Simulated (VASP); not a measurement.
# Ir2Pb2O7: structure and properties in VASP, part 6 of 7

What structure does Ir2Pb2O7 take at this level, and what are its properties? Left out of this account: 1 further run (core levels: core levels are not valid at this level). The start is a computed cell from the Materials Project.

VASP 6.6.1; r2SCAN; plane waves and PAW (Ir, Pb_d, O).

So far. Step 12 (Volume scan with r2SCAN (run 7)): The pressure falls from -7.54 to -10.68 GPa. The parabola predicted -10.56 GPa, +0.12 GPa off. Step 14 (Fit for r2SCAN): The fitted volume lies +0.09 % from the relaxed one. The atoms bear forces along the scan, since they were held; freeing them would lower the modulus. The relaxed cell has a = 10.300 Å (conventional setting).

## (15) Electric field gradients (r2SCAN)

This step: r2SCAN; plane waves and PAW (Ir, Pb_d, O) (VASP 6.6.1).

Field gradients probe how far the charge around each nucleus departs from cubic symmetry; LASPH keeps the non-spherical terms inside the spheres.

Contents of INCAR:

```
SYSTEM = Ir2Pb2O7
PREC = Accurate
ENCUT = 520
EDIFF = 1E-07
NELM = 100
ISMEAR = 0
SIGMA = 0.05
LREAL = Auto
ALGO = Normal
METAGGA = R2SCAN
LASPH = .TRUE.
NBANDS = 110
LORBIT = 11
LWAVE = .FALSE.
LCHARG = .FALSE.
KPAR = 8
LEFG = .TRUE.
```

Contents of POSCAR:

```
Ir2Pb2O7
1.0
    0.0000000000      5.1500559907      5.1500559907
    5.1500559907      0.0000000000      5.1500559907
    5.1500559907      5.1500559907      0.0000000000
Ir Pb O
4 4 14
Direct
    0.6250000000      0.1250000000      0.1250000000
    0.1250000000      0.6250000000      0.1250000000
    0.1250000000      0.1250000000      0.6250000000
    0.1250000000      0.1250000000      0.1250000000
    0.1250000000      0.6250000000      0.6250000000
    0.6250000000      0.1250000000      0.6250000000
    0.6250000000      0.6250000000      0.1250000000
    0.6250000000      0.6250000000      0.6250000000
    0.2053668139      0.2053668139      0.7946331861
    0.7946331861      0.7946331861      0.2053668139
    0.2053668139      0.7946331861      0.2053668139
    0.7946331861      0.2053668139      0.7946331861
    0.7946331861      0.2053668139      0.2053668139
    0.2053668139      0.7946331861      0.7946331861
    0.0446331861      0.0446331861      0.4553668139
    0.4553668139      0.4553668139      0.0446331861
    0.0446331861      0.4553668139      0.0446331861
    0.4553668139      0.0446331861      0.4553668139
    0.4553668139      0.0446331861      0.0446331861
    0.0446331861      0.4553668139      0.4553668139
    0.7500000000      0.7500000000      0.7500000000
    0.5000000000      0.5000000000      0.5000000000
```

Contents of KPOINTS:

```
Automatic mesh
0
Gamma
4 4 4
0 0 0
```

The projector-augmented-wave data sets are Ir, Pb_d and O (PBE family, release 64).

Command:

```bash
mpirun -np 8 vasp_std
```

The log of the run:

```text
[... set-up lines as in an earlier step ...]
 entering main loop
       N       E                     dE             d eps       ncg     rms          rms(c)
[... 14 cycles as in an earlier step ...]
DAV:  15    -0.542244219895E+03    0.52554E-05   -0.49331E-05  2176   0.271E-02    0.200E-02
DAV:  16    -0.542244216898E+03    0.29971E-05   -0.75303E-06  2638   0.162E-02    0.840E-03
DAV:  17    -0.542244215731E+03    0.11665E-05   -0.27577E-06  2312   0.740E-03    0.138E-03
DAV:  18    -0.542244215187E+03    0.54445E-06   -0.33260E-07  1474   0.337E-03    0.189E-03
DAV:  19    -0.542244215100E+03    0.87191E-07   -0.44380E-08  1006   0.111E-03
ion   1
     0.0000000    -3.5118891     3.5118891    -0.0000000    -3.5118891    -0.0000000
     0.0000671    -3.5118891     3.5118891    -0.0000000    -3.5118891    -0.0000000
     0.0000924    -3.5118890     3.5118890    -0.0000000    -3.5118890    -0.0000000
     0.0001272    -3.5118890     3.5118890    -0.0000000    -3.5118890    -0.0000000
     0.0001752    -3.5118889     3.5118889    -0.0000000    -3.5118889    -0.0000000

     0.0000000    22.7195001   -22.7195001    -0.0000000    22.7195001    -0.0000000
     0.0000671    22.5561584   -22.5561584    -0.0000000    22.5561584    -0.0000000
     0.0000924    22.4758623   -22.4758623    -0.0000000    22.4758623    -0.0000000
     0.0001272    22.3519551   -22.3519551    -0.0000000    22.3519551    -0.0000000
     0.0001752    22.1615710   -22.1615710    -0.0000000    22.1615710    -0.0000000

ion   2
     0.0000000    -3.5118891    -3.5118891    -0.0000000     3.5118891     0.0000000
     0.0000671    -3.5118891    -3.5118891    -0.0000000     3.5118891     0.0000000
     0.0000924    -3.5118890    -3.5118890    -0.0000000     3.5118890     0.0000000
     0.0001272    -3.5118890    -3.5118890    -0.0000000     3.5118890     0.0000000
     0.0001752    -3.5118889    -3.5118889    -0.0000000     3.5118889     0.0000000

     0.0000000    22.7195001    22.7195001    -0.0000000   -22.7195001     0.0000000
     0.0000671    22.5561584    22.5561584    -0.0000000   -22.5561584     0.0000000
     0.0000924    22.4758623    22.4758623    -0.0000000   -22.4758623     0.0000000
     0.0001272    22.3519551    22.3519551    -0.0000000   -22.3519551     0.0000000
     0.0001752    22.1615710    22.1615710    -0.0000000   -22.1615710     0.0000000

ion   3
     0.0000000     3.5118891    -3.5118891    -0.0000000    -3.5118891    -0.0000000
     0.0000671     3.5118891    -3.5118891    -0.0000000    -3.5118891    -0.0000000
     0.0000924     3.5118890    -3.5118890    -0.0000000    -3.5118890    -0.0000000
     0.0001272     3.5118890    -3.5118890    -0.0000000    -3.5118890    -0.0000000
     0.0001752     3.5118889    -3.5118889    -0.0000000    -3.5118889    -0.0000000

     0.0000000   -22.7195001    22.7195001    -0.0000000    22.7195001    -0.0000000
     0.0000671   -22.5561584    22.5561584    -0.0000000    22.5561584    -0.0000000
     0.0000924   -22.4758623    22.4758623    -0.0000000    22.4758623    -0.0000000
     0.0001272   -22.3519551    22.3519551    -0.0000000    22.3519551    -0.0000000
     0.0001752   -22.1615710    22.1615710    -0.0000000    22.1615710    -0.0000000

ion   4
     0.0000000     3.5118891     3.5118891    -0.0000000     3.5118891     0.0000000
     0.0000671     3.5118891     3.5118891    -0.0000000     3.5118891     0.0000000
     0.0000924     3.5118890     3.5118890    -0.0000000     3.5118890     0.0000000
     0.0001272     3.5118890     3.5118890    -0.0000000     3.5118890     0.0000000
     0.0001752     3.5118889     3.5118889    -0.0000000     3.5118889     0.0000000

     0.0000000   -22.7195001   -22.7195001    -0.0000000   -22.7195001     0.0000000
     0.0000671   -22.5561584   -22.5561584    -0.0000000   -22.5561584     0.0000000
     0.0000924   -22.4758623   -22.4758623    -0.0000000   -22.4758623     0.0000000
     0.0001272   -22.3519551   -22.3519551    -0.0000000   -22.3519551     0.0000000
     0.0001752   -22.1615710   -22.1615710    -0.0000000   -22.1615710     0.0000000

ion   5
     0.0000000    -0.6761276     0.6761276    -0.0000000    -0.6761276    -0.0000000
     0.0000688    -0.6761276     0.6761276    -0.0000000    -0.6761276    -0.0000000
     0.0000947    -0.6761276     0.6761276    -0.0000000    -0.6761276    -0.0000000
     0.0001304    -0.6761276     0.6761276    -0.0000000    -0.6761276    -0.0000000
     0.0001796    -0.6761276     0.6761276    -0.0000000    -0.6761276    -0.0000000

     0.0000000  -109.3879906   109.3879906    -0.0000000  -109.3879906    -0.0000000
     0.0000688  -109.2431046   109.2431046    -0.0000000  -109.2431046    -0.0000000
     0.0000947  -109.1766310   109.1766310    -0.0000000  -109.1766310    -0.0000000
     0.0001304  -109.0769020   109.0769020    -0.0000000  -109.0769020    -0.0000000
     0.0001796  -108.9279402   108.9279402    -0.0000000  -108.9279402    -0.0000000

ion   6
     0.0000000    -0.6761276    -0.6761276    -0.0000000     0.6761276    -0.0000000
     0.0000688    -0.6761276    -0.6761276    -0.0000000     0.6761276    -0.0000000
     0.0000947    -0.6761276    -0.6761276    -0.0000000     0.6761276    -0.0000000
     0.0001304    -0.6761276    -0.6761276    -0.0000000     0.6761276    -0.0000000
     0.0001796    -0.6761276    -0.6761276    -0.0000000     0.6761276    -0.0000000

     0.0000000  -109.3879906  -109.3879906    -0.0000000   109.3879906    -0.0000000
     0.0000688  -109.2431046  -109.2431046    -0.0000000   109.2431046    -0.0000000
     0.0000947  -109.1766310  -109.1766310    -0.0000000   109.1766310    -0.0000000
     0.0001304  -109.0769020  -109.0769020    -0.0000000   109.0769020    -0.0000000
     0.0001796  -108.9279402  -108.9279402    -0.0000000   108.9279402    -0.0000000

ion   7
     0.0000000     0.6761276    -0.6761276    -0.0000000    -0.6761276     0.0000000
     0.0000688     0.6761276    -0.6761276    -0.0000000    -0.6761276     0.0000000
     0.0000947     0.6761276    -0.6761276    -0.0000000    -0.6761276     0.0000000
     0.0001304     0.6761276    -0.6761276    -0.0000000    -0.6761276     0.0000000
     0.0001796     0.6761276    -0.6761276    -0.0000000    -0.6761276     0.0000000

     0.0000000   109.3879906  -109.3879906    -0.0000000  -109.3879906     0.0000000
     0.0000688   109.2431046  -109.2431046    -0.0000000  -109.2431046     0.0000000
     0.0000947   109.1766310  -109.1766310    -0.0000000  -109.1766310     0.0000000
     0.0001304   109.0769020  -109.0769020    -0.0000000  -109.0769020     0.0000000
     0.0001796   108.9279402  -108.9279402    -0.0000000  -108.9279402     0.0000000

ion   8
[...]
0.0000000    -0.0000000   -48.9742962    -1.5553169    -0.0000000     2.6938879
     0.0000293    -0.0000000   -48.9742833    -1.5553164    -0.0000000     2.6938871
     0.0000403    -0.0000000   -48.9742747    -1.5553161    -0.0000000     2.6938865
     0.0000555    -0.0000000   -48.9742600    -1.5553156    -0.0000000     2.6938856
     0.0000765    -0.0000000   -48.9742353    -1.5553147    -0.0000000     2.6938841

ion  14
     0.0000000     0.0000000    15.0282699    -0.3155479     0.0000000     0.5465450
     0.0000293     0.0000000    15.0282698    -0.3155479     0.0000000     0.5465450
     0.0000403     0.0000000    15.0282697    -0.3155479     0.0000000     0.5465450
     0.0000555     0.0000000    15.0282695    -0.3155479     0.0000000     0.5465450
     0.0000765     0.0000000    15.0282691    -0.3155479     0.0000000     0.5465450

     0.0000000     0.0000000    48.9742962    -1.5553169     0.0000000     2.6938879
     0.0000293     0.0000000    48.9742833    -1.5553164     0.0000000     2.6938871
     0.0000403     0.0000000    48.9742747    -1.5553161     0.0000000     2.6938865
     0.0000555     0.0000000    48.9742600    -1.5553156     0.0000000     2.6938856
     0.0000765     0.0000000    48.9742353    -1.5553147     0.0000000     2.6938841

ion  15
     0.0000000   -15.0282699    -0.0000000     0.6310958    -0.0000000     0.0000000
     0.0000293   -15.0282698    -0.0000000     0.6310958    -0.0000000     0.0000000
     0.0000403   -15.0282697    -0.0000000     0.6310958    -0.0000000     0.0000000
     0.0000555   -15.0282695    -0.0000000     0.6310958    -0.0000000     0.0000000
     0.0000765   -15.0282691    -0.0000000     0.6310958    -0.0000000     0.0000000

     0.0000000   -48.9742962    -0.0000000     3.1106338    -0.0000000     0.0000000
     0.0000293   -48.9742833    -0.0000000     3.1106329    -0.0000000     0.0000000
     0.0000403   -48.9742747    -0.0000000     3.1106322    -0.0000000     0.0000000
     0.0000555   -48.9742600    -0.0000000     3.1106312    -0.0000000     0.0000000
     0.0000765   -48.9742353    -0.0000000     3.1106294    -0.0000000     0.0000000

ion  16
     0.0000000    15.0282699     0.0000000     0.6310958     0.0000000    -0.0000000
     0.0000293    15.0282698     0.0000000     0.6310958     0.0000000    -0.0000000
     0.0000403    15.0282697     0.0000000     0.6310958     0.0000000    -0.0000000
     0.0000555    15.0282695     0.0000000     0.6310958     0.0000000    -0.0000000
     0.0000765    15.0282691     0.0000000     0.6310958     0.0000000    -0.0000000

     0.0000000    48.9742962     0.0000000     3.1106338     0.0000000    -0.0000000
     0.0000293    48.9742833     0.0000000     3.1106329     0.0000000    -0.0000000
     0.0000403    48.9742747     0.0000000     3.1106322     0.0000000    -0.0000000
     0.0000555    48.9742600     0.0000000     3.1106312     0.0000000    -0.0000000
     0.0000765    48.9742353     0.0000000     3.1106294     0.0000000    -0.0000000

ion  17
     0.0000000    -0.0000000    -0.0000000    -0.3155479   -15.0282699    -0.5465450
     0.0000293    -0.0000000    -0.0000000    -0.3155479   -15.0282698    -0.5465450
     0.0000403    -0.0000000    -0.0000000    -0.3155479   -15.0282697    -0.5465450
     0.0000555    -0.0000000    -0.0000000    -0.3155479   -15.0282695    -0.5465450
     0.0000765    -0.0000000    -0.0000000    -0.3155479   -15.0282691    -0.5465450

     0.0000000    -0.0000000    -0.0000000    -1.5553169   -48.9742962    -2.6938879
     0.0000293    -0.0000000    -0.0000000    -1.5553164   -48.9742833    -2.6938871
     0.0000403    -0.0000000    -0.0000000    -1.5553161   -48.9742747    -2.6938865
     0.0000555    -0.0000000    -0.0000000    -1.5553156   -48.9742600    -2.6938856
     0.0000765    -0.0000000    -0.0000000    -1.5553147   -48.9742353    -2.6938841

ion  18
     0.0000000     0.0000000     0.0000000    -0.3155479    15.0282699    -0.5465450
     0.0000293     0.0000000     0.0000000    -0.3155479    15.0282698    -0.5465450
     0.0000403     0.0000000     0.0000000    -0.3155479    15.0282697    -0.5465450
     0.0000555     0.0000000     0.0000000    -0.3155479    15.0282695    -0.5465450
     0.0000765     0.0000000     0.0000000    -0.3155479    15.0282691    -0.5465450

     0.0000000     0.0000000     0.0000000    -1.5553169    48.9742962    -2.6938879
     0.0000293     0.0000000     0.0000000    -1.5553164    48.9742833    -2.6938871
     0.0000403     0.0000000     0.0000000    -1.5553161    48.9742747    -2.6938865
     0.0000555     0.0000000     0.0000000    -1.5553156    48.9742600    -2.6938856
     0.0000765     0.0000000     0.0000000    -1.5553147    48.9742353    -2.6938841

ion  19
     0.0000000    -0.0000000   -15.0282699    -0.3155479    -0.0000000     0.5465450
     0.0000293    -0.0000000   -15.0282698    -0.3155479    -0.0000000     0.5465450
     0.0000403    -0.0000000   -15.0282697    -0.3155479    -0.0000000     0.5465450
     0.0000555    -0.0000000   -15.0282695    -0.3155479    -0.0000000     0.5465450
     0.0000765    -0.0000000   -15.0282691    -0.3155479    -0.0000000     0.5465450

     0.0000000    -0.0000000   -48.9742962    -1.5553169    -0.0000000     2.6938879
     0.0000293    -0.0000000   -48.9742833    -1.5553164    -0.0000000     2.6938871
     0.0000403    -0.0000000   -48.9742747    -1.5553161    -0.0000000     2.6938865
     0.0000555    -0.0000000   -48.9742600    -1.5553156    -0.0000000     2.6938856
     0.0000765    -0.0000000   -48.9742353    -1.5553147    -0.0000000     2.6938841

ion  20
     0.0000000     0.0000000    15.0282699    -0.3155479     0.0000000     0.5465450
     0.0000293     0.0000000    15.0282698    -0.3155479     0.0000000     0.5465450
     0.0000403     0.0000000    15.0282697    -0.3155479     0.0000000     0.5465450
     0.0000555     0.0000000    15.0282695    -0.3155479     0.0000000     0.5465450
     0.0000765     0.0000000    15.0282691    -0.3155479     0.0000000     0.5465450

     0.0000000     0.0000000    48.9742962    -1.5553169     0.0000000     2.6938879
     0.0000293     0.0000000    48.9742833    -1.5553164     0.0000000     2.6938871
     0.0000403     0.0000000    48.9742747    -1.5553161     0.0000000     2.6938865
     0.0000555     0.0000000    48.9742600    -1.5553156     0.0000000     2.6938856
     0.0000765     0.0000000    48.9742353    -1.5553147     0.0000000     2.6938841

ion  21
     0.0000000    -0.0000000    -0.0000000     0.0000000    -0.0000000     0.0000000
     0.0000293    -0.0000000    -0.0000000     0.0000000    -0.0000000     0.0000000
     0.0000403    -0.0000000    -0.0000000     0.0000000    -0.0000000     0.0000000
     0.0000555    -0.0000000    -0.0000000     0.0000000    -0.0000000     0.0000000
     0.0000765    -0.0000000    -0.0000000     0.0000000    -0.0000000     0.0000000

     0.0000000    -0.0000000    -0.0000000     0.0000000    -0.0000000     0.0000000
     0.0000293    -0.0000000    -0.0000000     0.0000000    -0.0000000     0.0000000
     0.0000403    -0.0000000    -0.0000000     0.0000000    -0.0000000     0.0000000
     0.0000555    -0.0000000    -0.0000000     0.0000000    -0.0000000     0.0000000
     0.0000765    -0.0000000    -0.0000000     0.0000000    -0.0000000     0.0000000

ion  22
     0.0000000    -0.0000000    -0.0000000     0.0000000    -0.0000000     0.0000000
     0.0000293    -0.0000000    -0.0000000     0.0000000    -0.0000000     0.0000000
     0.0000403    -0.0000000    -0.0000000     0.0000000    -0.0000000     0.0000000
     0.0000555    -0.0000000    -0.0000000     0.0000000    -0.0000000     0.0000000
     0.0000765    -0.0000000    -0.0000000     0.0000000    -0.0000000     0.0000000

     0.0000000    -0.0000000    -0.0000000     0.0000000    -0.0000000     0.0000000
     0.0000293    -0.0000000    -0.0000000     0.0000000    -0.0000000     0.0000000
     0.0000403    -0.0000000    -0.0000000     0.0000000    -0.0000000     0.0000000
     0.0000555    -0.0000000    -0.0000000     0.0000000    -0.0000000     0.0000000
     0.0000765    -0.0000000    -0.0000000     0.0000000    -0.0000000     0.0000000

   1 F= -.54224422E+03 E0= -.54224420E+03  d E =-.275395E-04
```

It took 3.1 min on 8 MPI ranks of Intel Xeon Platinum 8488C (Sapphire Rapids), shared host; peak memory 4.3 GiB; 25 min of CPU time.

[end of part 6 of 7]

[Lines on the potential files, build, host, timing and source positions are cut from VASP's logs without a mark.]

[Logs are printed without paths, hosts, clocks, repeated set-up lines and the standing remarks that a program may print on its own settings, such as how far it seeks lower states.]

[Hosts, paths, dates, database ids (printed as entryN), source tags and the programs' standing remarks are cut or masked in the printed files.]

[A measured line is paired with the nearest computed mode of its activity, which favours agreement.]

[In band tables of VASP the shares of atoms and orbitals are scaled to a sum of 1 inside the atoms' spheres.]
